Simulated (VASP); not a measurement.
**MoPO5: magnetic orders**

Is MoPO5 a ferromagnet or an antiferromagnet at this level? The start is a computed cell from the Materials Project.

Main program and level: VASP 6.6.1; PBE, DFT+U (Mo d 2 eV), spin-polarised, from parallel moments; plane waves and PAW (Mo_sv, P, O), in the first sound run; inputs show where later runs differ.

Report form: the programs' logs are mostly left out.

## (1) Set-up

Symmetry: P4/n, No. 85, tetragonal system. The conventional cell has a = 6.206 Å, b = 6.206 Å, c = 4.214 Å, α = 90.00°, β = 90.00°, γ = 90.00°. Mo has 5 O at 1.68 to 1.98 Å nearest. Nearest to P lie 4 O at 1.53 Å. Nearest to O lie 1 P at 1.53 Å and 1 Mo at 1.98 Å. Nearest to O lie 1 Mo at 1.68 Å. Farther neighbours and most contacts between anions are not listed.

## (2) Magnetic order, start order ferro

Each run starts from other signs of the moments at the same geometry and cutoff; gentle mixing helps it keep them. Any wave vector in a name is a fraction of the reciprocal vectors of the first cell as typed.

The input, INCAR:

```
SYSTEM = MoPO5
PREC = Normal
ENCUT = 480
EDIFF = 1E-06
NELM = 150
ISMEAR = -1
SIGMA = 0.1
LREAL = .FALSE.
ALGO = Normal
GGA = PE
NBANDS = 61
ISPIN = 2
MAGMOM = 2 2 0 0 0 0 0 0 0 0 0 0 0 0
LDAU = .TRUE.
LDAUTYPE = 2
LDAUL = 2 -1 -1
LDAUU = 2 0 0
LDAUJ = 0 0 0
LDAUPRINT = 1
LASPH = .TRUE.
LMAXMIX = 4
LORBIT = 11
LWAVE = .FALSE.
LCHARG = .TRUE.
KPAR = 4
AMIX = 0.2
BMIX = 1E-04
AMIX_MAG = 0.8
BMIX_MAG = 1E-04
```

The input, POSCAR:

```
MoPO5
1.0
    6.2061305200      0.0000000000      0.0000000000
    0.0000000000      6.2061305200      0.0000000000
    0.0000000000      0.0000000000      4.2141989400
Mo P O
2 2 10
Direct
    0.0000000000      0.5000000000      0.8053726400
    0.5000000000      0.0000000000      0.1946273600
    0.5000000000      0.5000000000      0.5000000000
    0.0000000000      0.0000000000      0.5000000000
    0.6929131800      0.5558623400      0.7094239900
    0.0558623400      0.8070868200      0.7094239900
    0.9441376600      0.1929131800      0.7094239900
    0.3070868200      0.4441376600      0.7094239900
    0.5000000000      0.0000000000      0.7968613400
    0.0000000000      0.5000000000      0.2031386600
    0.1929131800      0.0558623400      0.2905760100
    0.5558623400      0.3070868200      0.2905760100
    0.4441376600      0.6929131800      0.2905760100
    0.8070868200      0.9441376600      0.2905760100
```

The input, KPOINTS:

```
Automatic mesh
0
Gamma
6 6 6
0 0 0
```

The projector-augmented-wave data sets are Mo_sv, P and O (PBE family, release 64).

Command:

```bash
$ mpirun -np 4 vasp_std
```

The job ended after 2.9 min (4 MPI ranks of AMD EPYC 7R43, shared host; peak memory 2.2 GiB).

The magnetic state follows from one typed start and may not be the lowest. The gap is read on the k-mesh alone, so it is an upper bound where the band edges lie off the mesh.

Numbers from this step:

| Item | Value |
| --- | --- |
| electronic cycles | 17 |
| electrons | 98 |
| free energy (TOTEN) | -106.6316 eV |
| energy at zero smearing | -106.6314 eV |
| Fermi energy | 5.378 eV |
| moment of the cell, from the last line of the log | 2 μB |
| metallic | no |
| gap on the k-mesh | 1.449 eV |
| least direct gap on the k-mesh | 1.691 eV |

Spin moment in the PAW sphere by atom:

```
atom  spin moment in the PAW sphere (μB)
 Mo1                               0.879
 Mo2                               0.879
  P3                               0.010
  P4                               0.010
  O5                               0.021
  O6                               0.021
  O7                               0.021
  O8                               0.021
  O9                              -0.051
 O10                              -0.051
 O11                               0.021
 O12                               0.021
 O13                               0.021
 O14                               0.021
```

Force by atom:

```
atom  x (eV/Å)  y (eV/Å)  z (eV/Å)  size
 Mo1      0.00      0.00     -0.91  0.91
 Mo2      0.00      0.00      0.91  0.91
  P3      0.00      0.00      0.00  0.00
  P4      0.00      0.00      0.00  0.00
  O5      0.23      0.18      0.32  0.44
  O6      0.18     -0.23      0.32  0.44
  O7     -0.18      0.23      0.32  0.44
  O8     -0.23     -0.18      0.32  0.44
  O9      0.00      0.00     -1.03  1.03
 O10      0.00      0.00      1.03  1.03
 O11      0.23      0.18     -0.32  0.44
 O12      0.18     -0.23     -0.32  0.44
 O13     -0.18      0.23     -0.32  0.44
 O14     -0.23     -0.18     -0.32  0.44
```

Spin density in the ac plane at fractional y = 0.000, with atoms of Mo and P and O within 0.2 Å of it.

Ten even steps from '_' (-0.08 e/Å³) to '@' (0.42 e/Å³), each cell a mean:
```
..................................
..............______..............
..............______..............
..................................
..................................
..................................
..................................
....::::......::--::......::::....
............::++@@%%--............
..............::==--::............
..................................
```
Columns run along a (6.2 Å), rows up along c (4.2 Å). Atoms in or near the plane, at fractional coordinates: Mo at (0.50, 0.19), P at (0.00, 0.50), O at (0.50, 0.80).

Valence density in the ac plane at fractional y = 0.000, with atoms of Mo and P and O within 0.2 Å of it. It is the smooth field of the valence electrons, not physical close to the nuclei.

Values in e/Å³, 6 rows by 16 columns, each cell a mean:
```
0.1 0.1 0.1 0.0 0.1 0.2 0.9 3.4 4.5 2.0 0.4 0.1 0.0 0.0 0.1 0.1
0.4 0.3 0.2 0.1 0.0 0.2 0.9 3.9 5.2 2.1 0.4 0.1 0.0 0.1 0.2 0.4
0.1 0.5 0.5 0.3 0.1 0.1 0.2 0.4 0.5 0.3 0.1 0.1 0.2 0.4 0.5 0.3
0.4 1.2 2.2 2.5 1.2 0.4 0.5 1.4 1.8 0.9 0.4 0.7 2.0 2.6 1.7 0.7
0.3 0.8 2.4 3.4 1.7 0.7 2.3 6.0 6.8 4.3 1.1 1.0 2.7 3.3 1.4 0.5
0.1 0.1 0.3 0.4 0.3 0.3 1.2 3.4 4.0 2.3 0.5 0.2 0.3 0.3 0.2 0.1
```
Columns run along a (6.2 Å), rows up along c (4.2 Å). Atoms in or near the plane, at fractional coordinates: Mo at (0.50, 0.19), P at (0.00, 0.50), O at (0.50, 0.80).

The largest moment at the end is 0.88 μB, and the moments of the cell sum to 2.00 μB.

## (3) Magnetic order, start order antiferro

This step: PBE, DFT+U (Mo d 2 eV), spin-polarised, from moments of both signs; plane waves and PAW (Mo_sv, P, O) (VASP 6.6.1).

INCAR: that of step 2 with these lines changed.

```diff
@@ -12,3 +12,3 @@
 ISPIN = 2
-MAGMOM = 2 2 0 0 0 0 0 0 0 0 0 0 0 0
+MAGMOM = 2 -2 0 0 0 0 0 0 0 0 0 0 0 0
 LDAU = .TRUE.
```

POSCAR is that of step 2.

KPOINTS is that of step 2.

Command:

```bash
$ mpirun -np 4 vasp_std
```

Run time: 2.8 min. Hardware: 4 MPI ranks; peak memory 2.2 GiB.

Numbers from this step:

```yaml
free_energy_toten: -106.6347 eV
energy_at_zero_smearing: -106.6345 eV
fermi_energy: 5.337 eV
gap_on_the_k_mesh: 1.689 eV
least_direct_gap_on_the_k_mesh: 1.689 eV
```

Spin moment in the PAW sphere by atom:

```
atom  spin moment in the PAW sphere (μB)
 Mo1                               0.864
 Mo2                              -0.864
  P3                               0.000
  P4                               0.000
  O5                               0.016
  O6                               0.016
  O7                               0.016
  O8                               0.016
  O9                               0.053
 O10                              -0.053
 O11                              -0.016
 O12                              -0.016
 O13                              -0.016
 O14                              -0.016
```

Force by atom:

```
atom  x (eV/Å)  y (eV/Å)  z (eV/Å)  size
 Mo1      0.00      0.00     -0.90  0.90
 Mo2      0.00      0.00      0.90  0.90
  P3      0.00      0.00      0.00  0.00
  P4      0.00      0.00      0.00  0.00
  O5      0.23      0.17      0.32  0.43
  O6      0.17     -0.23      0.32  0.43
  O7     -0.17      0.23      0.32  0.43
  O8     -0.23     -0.17      0.32  0.43
  O9      0.00      0.00     -1.02  1.02
 O10      0.00      0.00      1.02  1.02
 O11      0.23      0.17     -0.32  0.43
 O12      0.17     -0.23     -0.32  0.43
 O13     -0.17      0.23     -0.32  0.43
 O14     -0.23     -0.17     -0.32  0.43
```

Spin density in the ac plane at fractional y = 0.000, with atoms of Mo and P and O within 0.2 Å of it.

Values in e/Å³, 6 rows by 16 columns, each cell a mean:
```
 0.00  0.00  0.00  0.00  0.00  0.00  0.01  0.03  0.04  0.02  0.00  0.00  0.00  0.00  0.00  0.00
 0.00  0.00  0.00  0.00  0.00  0.00  0.01  0.04  0.05  0.02  0.00  0.00  0.00  0.00  0.00  0.00
 0.00  0.00  0.00  0.00  0.00  0.00  0.00  0.00  0.00  0.00  0.00  0.00  0.00  0.00  0.00  0.00
 0.00 -0.01 -0.02 -0.01  0.00  0.00 -0.01  0.00  0.00  0.00 -0.01  0.00  0.00 -0.02 -0.01 -0.01
 0.00 -0.01 -0.02 -0.02  0.00 -0.01 -0.03 -0.23 -0.29 -0.12 -0.01  0.00  0.00 -0.03 -0.01  0.00
 0.00  0.00  0.00  0.00  0.00 -0.01 -0.01 -0.04 -0.05 -0.02 -0.01  0.00  0.00  0.00  0.00  0.00
```
Columns run along a (6.2 Å), rows up along c (4.2 Å). Atoms in or near the plane, at fractional coordinates: Mo at (0.50, 0.19), P at (0.00, 0.50), O at (0.50, 0.80).

Valence density in the ac plane at fractional y = 0.000, with atoms of Mo and P and O within 0.2 Å of it. It is the smooth field of the valence electrons, not physical close to the nuclei.

Ten even steps from '_' (-0.2 e/Å³) to '@' (7.3 e/Å³), each cell a mean:
```
______________::----..____________
____________..==@@##::____________
______________==@@##::____________
______________..--::______________
__________________________________
__......__________________......__
__..----::..__..::..____..----::..
__..==**==....==##**::..::++++::..
____::==::..::**@@@@==....----..__
______..____..++%%##--____..______
______________::--::..____________
```
Columns run along a (6.2 Å), rows up along c (4.2 Å). Atoms in or near the plane, at fractional coordinates: Mo at (0.50, 0.19), P at (0.00, 0.50), O at (0.50, 0.80).

The largest moment at the end is 0.86 μB, and the moments of the cell sum to 0.00 μB.

## (4) Summary

This step: collinear magnetic orders, PBE, DFT+U (Mo d 2 eV); plane waves and PAW (VASP 6.6.1).

Derived from the runs above.

Numbers from this step:

| Property | Result |
| --- | --- |
| mean moment in the lowest run | 0.864 μB |

Orders, by row:

```
    order  signs  energy above the lowest (meV/magnetic atom)  total moment (μB)  mean moment on carriers (μB)  gap on the mesh (eV)  signs at the end, of the atoms given a moment
    ferro     ++                                         1.55                  2                         0.879                 1.449                                             ++
antiferro     +-                                            0                  0                         0.864                 1.688                                             +-
```

## (5) Outcome

```yaml
lowest_order: antiferro
mean_moment_in_the_lowest_run: 0.864 μB
```

The lowest run started as antiferro and holds 0.86 μB on average over the atoms that were given a moment; the next state, from ferro, lies 1.6 meV a magnetic atom higher. It ends with the signs +- and a net moment of 0.00 μB a cell: opposed moments that cancel. The cell was not relaxed for each state; their pressures run from 7.6 to 7.7 GPa, which can move the order. Only these collinear orders were tried, and their comparison leaves spin-orbit coupling out.

[Lines on the potential files, build, host, timing and source positions are cut from VASP's logs without a mark.]

[Logs are printed without paths, hosts, clocks, repeated set-up lines and the standing remarks that a program may print on its own settings, such as how far it seeks lower states.]

[Hosts, paths, dates, database ids (printed as entryN), source tags and the programs' standing remarks are cut or masked in the printed files.]

[Runs that stopped without an error message from VASP are left out.]

[In band tables of VASP the shares of atoms and orbitals are scaled to a sum of 1 inside the atoms' spheres.]
